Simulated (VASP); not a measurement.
# Mn3Al (Fm-3m) in VASP: a series of runs, part 3 of 3

VASP 6.6.1. Earlier steps stand in the parts before.

**4. Single point, PBEsol, collinear spin, ferromagnetic start (11.44 Å³/atom)**

This run uses another cell than the first one, of 11.44 Å³/atom.

INCAR reads:

```
SYSTEM = Mn3Al
PREC = Accurate
ENCUT = 520
EDIFF = 1E-7
ISMEAR = -1
SIGMA = 0.05
LREAL = .False.
LASPH = .True.
NELM = 150
ALGO = Normal
ISIF = 2
LWAVE = .False.
LCHARG = .True.
ISPIN = 2
MAGMOM = 4 4 4 0
LORBIT = 11
LMAXMIX = 4
GGA = PS
LELF = .True.
LVHAR = .True.
NBANDS = 33
```

KPOINTS reads:

```
Automatic mesh
0
Gamma
  8 8 8
  0 0 0
```

POSCAR reads:

```
Mn3Al
1.0
    0.0000000000      2.8388460261      2.8388460261
    2.8388460261      0.0000000000      2.8388460261
    2.8388460261      2.8388460261      0.0000000000
Mn Al
3 1
Direct
    0.0000000000      0.0000000000      0.0000000000
    0.2500000000      0.2500000000      0.2500000000
    0.7500000000      0.7500000000      0.7500000000
    0.5000000000      0.5000000000      0.5000000000
```

Potentials or basis: VASP PAW PBE potentials, release 64 (Mn_pv, Al).

The run is started by

```sh
cat potpaw_PBE.64/Mn_pv/POTCAR potpaw_PBE.64/Al/POTCAR > POTCAR
mpirun -np 1 vasp_std > vasp.out
```

OUTCAR:

```text
SYSTEM = Mn3Al
   PREC = Accurate
   ENCUT = 520
   EDIFF = 1E-7
   ISMEAR = -1
   LREAL = .False.
   LASPH = .True.
   NELM = 150
   ISIF = 2
   ISPIN = 2
   LORBIT = 11
   GGA = PS

 ion  position               nearest neighbor table
   1  0.000  0.000  0.000-   3 2.46   3 2.46   3 2.46   2 2.46   2 2.46   2 2.46   3 2.46   2 2.46
                             4 2.84   4 2.84   4 2.84   4 2.84   4 2.84   4 2.84
   2  0.250  0.250  0.250-   1 2.46   1 2.46   1 2.46   4 2.46   4 2.46   4 2.46   4 2.46   1 2.46
                             3 2.84   3 2.84   3 2.84   3 2.84   3 2.84   3 2.84
   3  0.750  0.750  0.750-   4 2.46   4 2.46   4 2.46   1 2.46   1 2.46   1 2.46   4 2.46   1 2.46
                             2 2.84   2 2.84   2 2.84   2 2.84   2 2.84   2 2.84
   4  0.500  0.500  0.500-   2 2.46   2 2.46   2 2.46   3 2.46   3 2.46   3 2.46   3 2.46   2 2.46
                             1 2.84   1 2.84   1 2.84   1 2.84   1 2.84   1 2.84

  LATTYP: Found a face centered cubic cell.
 ALAT       =     5.6776920522

  Lattice vectors:

 A1 = (   0.0000000000,   2.8388460261,   2.8388460261)
 A2 = (   2.8388460261,   0.0000000000,   2.8388460261)
 A3 = (   2.8388460261,   2.8388460261,   0.0000000000)

[... 1942 lines left out ...]
  -------------------------------------------------------------------------------------
  Total       -1.6359182     -1.6359182     -1.6359182     -0.0000000      0.0000000     -0.0000000
  in kB      -57.2818008    -57.2818008    -57.2818008     -0.0000000      0.0000000     -0.0000000
  external PRESSURE =     -57.2818008 kB  Pullay stress =       0.0000000 kB

 VOLUME and BASIS-vectors are now :
 -----------------------------------------------------------------------------
  energy-cutoff  :      520.00
  volume of cell :       45.76
      direct lattice vectors                 reciprocal lattice vectors
     0.000000000  2.838846026  2.838846026    -0.176127904  0.176127904  0.176127904
     2.838846026  0.000000000  2.838846026     0.176127904 -0.176127904  0.176127904
     2.838846026  2.838846026  0.000000000     0.176127904  0.176127904 -0.176127904

 POSITION                                       TOTAL-FORCE (eV/Angst)
 -----------------------------------------------------------------------------------
      0.00000      0.00000      0.00000         0.000000      0.000000      0.000000
      1.41942      1.41942      1.41942        -0.000000      0.000000     -0.000000
      4.25827      4.25827      4.25827        -0.000000     -0.000000      0.000000
      2.83885      2.83885      2.83885         0.000000      0.000000      0.000000
 -----------------------------------------------------------------------------------
    total drift:                                0.000000     -0.000000      0.000000

  FREE ENERGIE OF THE ION-ELECTRON SYSTEM (eV)
  ---------------------------------------------------
  free  energy   TOTEN  =       -33.4835196862 eV

  energy  without entropy=      -33.4346999408  energy(sigma->0) =      -33.45910981

 total charge

# of ion       s       p       d       tot
------------------------------------------
    1        0.405   6.391   5.080  11.876
    2        0.369   6.371   5.201  11.941
    3        0.369   6.371   5.201  11.941
    4        0.421   0.462   0.000   0.883
--------------------------------------------------
tot          1.565  19.596  15.481  36.641

 magnetization (x)

# of ion       s       p       d       tot
------------------------------------------
    1       -0.005  -0.003   0.738   0.731
    2        0.001  -0.002   0.768   0.767
    3        0.001  -0.002   0.768   0.767
    4       -0.001  -0.014   0.000  -0.016
--------------------------------------------------
tot         -0.003  -0.020   2.274   2.250
```

OSZICAR:

```text
N       E                     dE             d eps       ncg     rms          rms(c)
DAV:   1     0.477730463771E+03    0.47773E+03   -0.23467E+04  3900   0.165E+03
DAV:   2    -0.948731918392E+01   -0.48722E+03   -0.46404E+03  3828   0.475E+02
DAV:   3    -0.351504217519E+02   -0.25663E+02   -0.24852E+02  4257   0.124E+02
[... 15 lines left out ...]
DAV:  19    -0.334835181373E+02   -0.12684E-04   -0.73633E-05  4673   0.826E-02    0.100E-02
DAV:  20    -0.334835191816E+02   -0.10443E-05   -0.66538E-06  4182   0.187E-02    0.562E-03
DAV:  21    -0.334835195473E+02   -0.36571E-06   -0.13572E-06  3774   0.941E-03    0.245E-03
DAV:  22    -0.334835196557E+02   -0.10835E-06   -0.80559E-07  3107   0.822E-03    0.893E-04
DAV:  23    -0.334835196862E+02   -0.30596E-07   -0.88452E-08  1952   0.295E-03
   1 F= -.33483520E+02 E0= -.33459110E+02  d E =-.488197E-01  mag=     2.2713
```

Run time: 4.1 min. Hardware: 1 thread of AMD EPYC 7R13, shared host; peak memory 0.19 GiB.

Results:

```
Free energy                                           : -33.4835 eV
Pressure                                              : -5.7 GPa
Net moment                                            : 2.27 μB per cell
Site moments                                          : Mn +0.73, +0.77 (each value once); Al -0.02 μB
Valence electrons inside the program's atomic spheres : Mn 11.88, 11.94 (each value once); Al 0.88
```

Caveat: the cell stands under tension; the PAW data sets were made with another functional, which shifts forces and pressure a little.

**5. Single point, PBEsol, collinear spin, ferromagnetic start (11.67 Å³/atom)**

This run uses another cell than the first one, of 11.67 Å³/atom.

INCAR reads:

```
ALGO = Normal
EDIFF = 1E-6
ENCUT = 520
GGA = PS
ISIF = 2
ISMEAR = -1
ISPIN = 2
LASPH = True
LCHARG = False
LMAXMIX = 4
LORBIT = 11
LREAL = False
LWAVE = False
MAGMOM = 4 4 4 0
NBANDS = 33
NELM = 150
PREC = Accurate
SIGMA = 0.05
```

KPOINTS reads:

```
k-points
0
Gamma
  8 8 8
```

POSCAR reads:

```
Mn3Al
1.0
    0.0000000000      2.8580280000      2.8580280000
    2.8580280000      0.0000000000      2.8580280000
    2.8580280000      2.8580280000      0.0000000000
Mn Al
3 1
Direct
    0.0000000000      0.0000000000      0.0000000000
    0.2500000000      0.2500000000      0.2500000000
    0.7500000000      0.7500000000      0.7500000000
    0.5000000000      0.5000000000      0.5000000000
```

Potentials or basis: VASP PAW PBE potentials, release 64 (Mn_pv, Al).

The run is started by

```sh
cat potpaw_PBE.64/Mn_pv/POTCAR potpaw_PBE.64/Al/POTCAR > POTCAR
mpirun -np 1 vasp_std > vasp.out
```

OUTCAR:

```text
EDIFF = 1E-6
   ENCUT = 520
   GGA = PS
   ISIF = 2
   ISMEAR = -1
   ISPIN = 2
   LASPH = True
   LORBIT = 11
   LREAL = False
   NELM = 150
   PREC = Accurate

 ion  position               nearest neighbor table
   1  0.000  0.000  0.000-   3 2.48   3 2.48   2 2.48   2 2.48   3 2.48   2 2.48   3 2.48   2 2.48
                             4 2.86   4 2.86   4 2.86   4 2.86   4 2.86   4 2.86
   2  0.250  0.250  0.250-   1 2.48   1 2.48   4 2.48   4 2.48   4 2.48   4 2.48   1 2.48   1 2.48
                             3 2.86   3 2.86   3 2.86   3 2.86   3 2.86   3 2.86
   3  0.750  0.750  0.750-   4 2.48   4 2.48   1 2.48   1 2.48   4 2.48   1 2.48   4 2.48   1 2.48
                             2 2.86   2 2.86   2 2.86   2 2.86   2 2.86   2 2.86
[... 1965 lines left out ...]
     2.858028000  2.858028000  0.000000000     0.174945802  0.174945802 -0.174945802

 POSITION                                       TOTAL-FORCE (eV/Angst)
 -----------------------------------------------------------------------------------
      0.00000      0.00000      0.00000         0.000000      0.000000      0.000000
      1.42901      1.42901      1.42901        -0.000000     -0.000000     -0.000000
      4.28704      4.28704      4.28704         0.000000      0.000000      0.000000
      2.85803      2.85803      2.85803         0.000000      0.000000      0.000000
 -----------------------------------------------------------------------------------
    total drift:                                0.000000     -0.000000      0.000000

  FREE ENERGIE OF THE ION-ELECTRON SYSTEM (eV)
  ---------------------------------------------------
  free  energy   TOTEN  =       -33.4400728394 eV

  energy  without entropy=      -33.3889399276  energy(sigma->0) =      -33.41450638

 total charge

# of ion       s       p       d       tot
------------------------------------------
    1        0.397   6.376   5.071  11.844
    2        0.362   6.359   5.183  11.905
    3        0.362   6.359   5.183  11.905
    4        0.418   0.454   0.000   0.872
--------------------------------------------------
tot          1.539  19.548  15.436  36.524

 magnetization (x)

# of ion       s       p       d       tot
------------------------------------------
    1       -0.005  -0.003   0.818   0.810
    2        0.002  -0.002   0.845   0.845
    3        0.002  -0.002   0.845   0.845
    4       -0.002  -0.016   0.000  -0.018
--------------------------------------------------
tot         -0.003  -0.023   2.507   2.482
```

OSZICAR:

```text
N       E                     dE             d eps       ncg     rms          rms(c)
DAV:   1     0.472722548529E+03    0.47272E+03   -0.23545E+04  3948   0.165E+03
DAV:   2    -0.106255338033E+02   -0.48335E+03   -0.46132E+03  3844   0.472E+02
[... 13 lines left out ...]
DAV:  16    -0.334400700202E+02   -0.43378E-03   -0.18027E-03  3888   0.416E-01    0.920E-02
DAV:  17    -0.334400663723E+02    0.36479E-05   -0.88263E-05  4097   0.954E-02    0.302E-02
DAV:  18    -0.334400640848E+02    0.22875E-05   -0.35805E-05  4474   0.493E-02    0.251E-02
DAV:  19    -0.334400700944E+02   -0.60095E-05   -0.19464E-05  3866   0.496E-02    0.128E-02
DAV:  20    -0.334400718576E+02   -0.17633E-05   -0.55939E-06  2946   0.208E-02    0.793E-03
DAV:  21    -0.334400728394E+02   -0.98175E-06   -0.39657E-06  2539   0.171E-02
   1 F= -.33440073E+02 E0= -.33414506E+02  d E =-.511329E-01  mag=     2.5069
```

Run time: 3.6 min. Hardware: 1 thread of AMD EPYC 7R13, shared host; peak memory 0.19 GiB.

What came out:

| Quantity | Value |
| --- | --- |
| Free energy | -33.4401 eV |
| Pressure | -9.2 GPa |
| Net moment | 2.51 μB per cell |
| Site moments | Mn +0.81, +0.84 (each value once); Al -0.02 μB |
| Valence electrons inside the program's atomic spheres | Mn 11.84, 11.90 (each value once); Al 0.87 |

Caveat: the cell stands under tension; the PAW data sets were made with another functional, which shifts forces and pressure a little.

**6. Summary**

```csv
cell,gap on the mesh (eV),pressure (GPa),moment (μB)
"a = 3.959 Å, angles 60.0°, 4 atoms",none,2.8,1.81
"a = 3.987 Å, angles 60.0°, 4 atoms",none,-1.8,2.01
"a = 4.015 Å, angles 60.0°, 4 atoms",none,-5.7,2.27
"a = 4.042 Å, angles 60.0°, 4 atoms",none,-9.2,2.51
```

Alike in all rows: task single point; level PBEsol; potentials or basis VASP PAW PBE potentials, release 64 (Mn_pv, Al); spin collinear, ferromagnetic start; k mesh 8 × 8 × 8; cutoff (eV) 520; smearing fermi-dirac 0.05 eV.

Caveats: the PAW data sets were made with another functional, which shifts forces and pressure a little; the cell stands under tension (at least some runs).

Total energies depend on the potentials used, so only differences within one code and one set of settings carry meaning.
